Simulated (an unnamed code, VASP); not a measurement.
# Cross-check of BiTeI between VASP and the unnamed code, part 2 of 2

One calculation is typed for both programs; each brings its own data sets. How far apart do they land? The cell is taken from a series of runs on this material, whose earlier steps may have relaxed, scaled, displaced or heated it; both programs get it as it stands.

VASP 6.6.1 and the unnamed code.

So far: The structure; the unnamed code: single point, PBE0.

### Step 3. VASP: single point, PBE0

Level of this step: PBE0; plane waves and PAW (Bi_d, Te, I) (VASP).

The same cell, functional and mesh now go to VASP, with its own data sets.

Lines of VASP's logs that name or quote its potential files are left out.

The run reads the wave functions of an earlier VASP run, which isn't shown here.

File INCAR:

```
SYSTEM = BiTeI
PREC = Accurate
ENCUT = 400
EDIFF = 1E-06
NELM = 100
ISMEAR = 0
SIGMA = 0.01
LREAL = .FALSE.
ALGO = Normal
LHFCALC = .TRUE.
AEXX = 0.25
GGA = PE
LASPH = .TRUE.
NBANDS = 20
PRECFOCK = Fast
LORBIT = 11
LWAVE = .FALSE.
LCHARG = .FALSE.
KPAR = 8
ISIF = 2
```

File POSCAR:

```
BiTeI
1.0
    4.3391000000      0.0000000000      0.0000000000
   -2.1695500000      3.7577710000      0.0000000000
    0.0000000000      0.0000000000      6.8540000000
Bi Te I
1 1 1
Direct
    0.0000000000      0.0000000000      0.9210369620
    0.6666666667      0.3333333333      0.6749445751
    0.3333333333      0.6666666667      0.2233184529
```

File KPOINTS:

```
Automatic mesh
0
Gamma
6 6 2
0 0 0
```

Potentials, in the order of the species: Bi_d, Te and I (PBE family, release 64).

Command:

```
mpirun -np 8 vasp_std
```

Numbers of over 12 decimals in the logs are rounded to 6 here.

The program printed:

```text
[banner, memory and clock lines left out]
running    8 mpi-ranks, on    1 nodes
 distrk:  each k-point on    1 cores,    8 groups
 distr:  one band on    1 cores,    1 groups

 POSCAR found type information on POSCAR BiTeI
 POSCAR found :  3 types and       3 ions
|                                                                             |
|           W    W    AA    RRRRR   N    N  II  N    N   GGGG   !!!           |
|           W    W   A  A   R    R  NN   N  II  NN   N  G    G  !!!           |
|           W    W  A    A  R    R  N N  N  II  N N  N  G       !!!           |
|           W WW W  AAAAAA  RRRRR   N  N N  II  N  N N  G  GGG   !            |
|           WW  WW  A    A  R   R   N   NN  II  N   NN  G    G                |
|           W    W  A    A  R    R  N    N  II  N    N   GGGG   !!!           |
|                                                                             |
|     For optimal performance we recommend to set                             |
|       NCORE = 2 up to number-of-cores-per-socket                            |
|     NCORE specifies how many cores store one orbital (NPAR=cpu/NCORE).      |
|     This setting can greatly improve the performance of VASP for DFT.       |
|     The default, NCORE=1 might be grossly inefficient on modern             |
|     multi-core architectures or massively parallel machines. Do your        |
|     Unfortunately you need to use the default for GW and RPA                |
|     calculations (for HF NCORE is supported but not extensively tested      |
|     yet).                                                                   |
|                                                                             |

 LDA part: xc-table for (Slater+PW92), standard interpolation
 found WAVECAR, reading the header
 POSCAR, INCAR and KPOINTS ok, starting setup
 FFT: planning ... GRIDC
 FFT: planning ... GRID_SOFT
 FFT: planning ... GRID
 reading WAVECAR
 the WAVECAR file was read successfully
 initial charge from wavefunction
 entering main loop
       N       E                     dE             d eps       ncg     rms          rms(c)
DAV:   1    -0.131289419770E+02   -0.13129E+02   -0.15735E+00   560   0.874E+00    0.110E+01
DAV:   2    -0.131471926771E+02   -0.18251E-01   -0.81355E-02   628   0.188E+00    0.724E+00
DAV:   3    -0.131450921495E+02    0.21005E-02   -0.94143E-03   804   0.636E-01    0.465E+00
DAV:   4    -0.131448576615E+02    0.23449E-03   -0.28287E-03   664   0.249E-01    0.283E+00
DAV:   5    -0.131448326221E+02    0.25039E-04   -0.44628E-04   648   0.109E-01    0.172E+00
DAV:   6    -0.131447850765E+02    0.47546E-04   -0.70642E-05   648   0.583E-02    0.103E+00
DAV:   7    -0.131447743557E+02    0.10721E-04   -0.33176E-05   672   0.305E-02    0.629E-01
DAV:   8    -0.131447739170E+02    0.43866E-06   -0.82516E-06   772   0.143E-02
   1 F= -.13144774E+02 E0= -.13144774E+02  d E =-.496038E-39
```

From OUTCAR (step 3):

```text
ion  position               nearest neighbor table
   1  0.000  0.000  0.921-   2 3.02   2 3.02   2 3.02   3 3.25   3 3.25   3 3.25
   2  0.667  0.333  0.675-   1 3.02   1 3.02   1 3.02
   3  0.333  0.667  0.223-   1 3.25   1 3.25   1 3.25

  LATTYP: Found a hexagonal cell.
 ALAT       =     4.3391000000
 C/A-ratio  =     1.5795902376

 Subroutine GETGRP returns: Found  6 space group operations
 (whereof  6 operations were pure point group operations)

The static configuration has the point symmetry C_3v.

 Found     14 irreducible k-points:

   k-points           NKPTS =     14   k-points in BZ     NKDIM =     72   number of bands    NBANDS=     20

   dimension x,y,z NGX =    28 NGY =   28 NGZ =   48
   dimension x,y,z NGXF=    56 NGYF=   56 NGZF=   96

   ENCUT  =  400.0 eV  29.40 Ry    5.42 a.u.   7.08  7.08 11.18*2*pi/ulx,y,z

   NELECT =      28.0000    total number of electrons

 k-points in reciprocal lattice and weights: Automatic mesh
   0.00000000  0.00000000  0.00000000       0.014
   0.16666667  0.00000000  0.00000000       0.083
   0.33333333  0.00000000  0.00000000       0.083
   0.50000000  0.00000000  0.00000000       0.042
   0.16666667  0.16666667  0.00000000       0.083
   0.33333333  0.16666667  0.00000000       0.167
   0.33333333  0.33333333  0.00000000       0.028
   0.00000000  0.00000000  0.50000000       0.014
   0.16666667  0.00000000  0.50000000       0.083
[...]
0.33333333  0.16666667  0.50000000       0.167
   0.33333333  0.33333333  0.50000000       0.028

  exchange ACFDT corr.  =         0.00000000  see jH, gK, PRB 81, 115126

 average (electrostatic) potential at core
       1-100.1896       2 -85.1085       3 -86.8378

 E-fermi :   3.9645

 k-point     1 :       0.0000    0.0000    0.0000
  band No.  band energies     occupation
    ...
     10       2.1694      2.00000
     11       2.1694      2.00000
     12       2.7671      2.00000
     13       2.7671      2.00000
     14       2.9665      2.00000
     15       6.5383      0.00000
     16       7.0978      0.00000
     17       7.0978      0.00000
     18      11.1313      0.00000
     19      11.6003      0.00000
    ...

 k-point     2 :       0.1667    0.0000    0.0000
  band No.  band energies     occupation
    ...
     10       1.3206      2.00000
     11       1.5836      2.00000
     12       2.9070      2.00000
     13       2.9126      2.00000
     14       3.5274      2.00000
     15       6.6324      0.00000
     16       7.3619      0.00000
     17       7.3866      0.00000
     18      10.6415      0.00000
     19      11.5850      0.00000
    ...

 k-point     3 :       0.3333    0.0000    0.0000
  band No.  band energies     occupation
    ...
     10       0.2416      2.00000
     11       0.8930      2.00000
     12       2.0097      2.00000
     13       2.8146      2.00000
     14       3.2790      2.00000
     15       6.7019      0.00000
     16       7.6173      0.00000
     17       8.5788      0.00000
     18       9.6520      0.00000
     19      12.4208      0.00000
    ...

  Total        0.6080099      0.6080099      0.8648144     -0.0000000      0.0000000      0.0000000
  in kB        8.7166004      8.7166012     12.3982227     -0.0000000      0.0000000      0.0000000
  external PRESSURE =       9.9438081 kB  Pullay stress =       0.0000000 kB

  energy-cutoff  :      400.00
  volume of cell :      111.76
      direct lattice vectors                 reciprocal lattice vectors
     4.339100000  0.000000000  0.000000000     0.230462538  0.133057602  0.000000000
    -2.169550000  3.757771000  0.000000000     0.000000000  0.266115205  0.000000000
     0.000000000  0.000000000  6.854000000     0.000000000  0.000000000  0.145900204

 POSITION                                       TOTAL-FORCE (eV/Angst)
 -----------------------------------------------------------------------------------
      0.00000      0.00000      6.31279        -0.000000     -0.000000     -0.060528
      2.16955      1.25259      4.62607         0.000000     -0.000000      0.040836
     -0.00000      2.50518      1.53062        -0.000000      0.000000      0.019692
 -----------------------------------------------------------------------------------
    total drift:                                0.000001      0.000001     -0.001266

  FREE ENERGIE OF THE ION-ELECTRON SYSTEM (eV)
  ---------------------------------------------------
  free  energy   TOTEN  =       -13.1447739170 eV

  energy  without entropy=      -13.1447739170  energy(sigma->0) =      -13.14477392

 total charge
# of ion       s       p       d       tot
------------------------------------------
    1        1.676   1.054   9.956  12.686
    2        1.357   2.081   0.023   3.460
    3        1.516   2.839   0.014   4.369
--------------------------------------------------
tot          4.548   5.974   9.993  20.515

[... 3 further parts left out ...]
```

The k-mesh is coarse for unscreened exact exchange, which converges slowly with it.

### Step 4. Comparison

Known differences besides the potentials themselves: exact exchange at q = 0 is treated differently, which shows on coarse meshes; VASP keeps PBE cores, the unnamed code makes them for the functional; fixed occupations in the unnamed code, narrow Gaussian smearing in VASP; the data sets hold 48 valence electrons in the unnamed code (on its PAW soft_1 files) and 28 in VASP; the cutoff is 420 eV in the unnamed code and 400 eV in VASP; VASP takes a coarser grid for exact exchange (PRECFOCK = Fast). Total energies have different zeros and are not compared.

Both answers:

```csv
quantity,unnamed code,VASP,difference
gap on the k mesh (eV),2.225,2.214,+0.011
```

A gap on the mesh is an upper bound, since the band edges may lie between its points; neither run holds spin-orbit coupling, which can move the band edges of a compound of Bi.

### Step 5. What came out

```
difference in gap on the k mesh (single point, PBE0) : 0.011 eV
```

In words: The difference in gap on the k mesh is 0.011 eV (single point, PBE0), within the 0.08 eV picked in this series as the mark of a large difference. The data sets hold unlike numbers of valence electrons (48 in the unnamed code and 28 in VASP), so part of the differences may come from the potentials. Such differences can come from data sets, numerical settings and the points named under the comparisons, not from the functional's error against experiment.

[Lines on the potential files, build, host, timing and source positions are cut from VASP's logs without a mark.]

[Logs are printed without paths, hosts, clocks, repeated set-up lines and the standing remarks that a program may print on its own settings, such as how far it seeks lower states.]

[Hosts, paths, dates, database ids (printed as entryN), source tags and the programs' standing remarks are cut or masked in the printed files.]

[VASP runs that did not converge can be left out without a line of their own.]
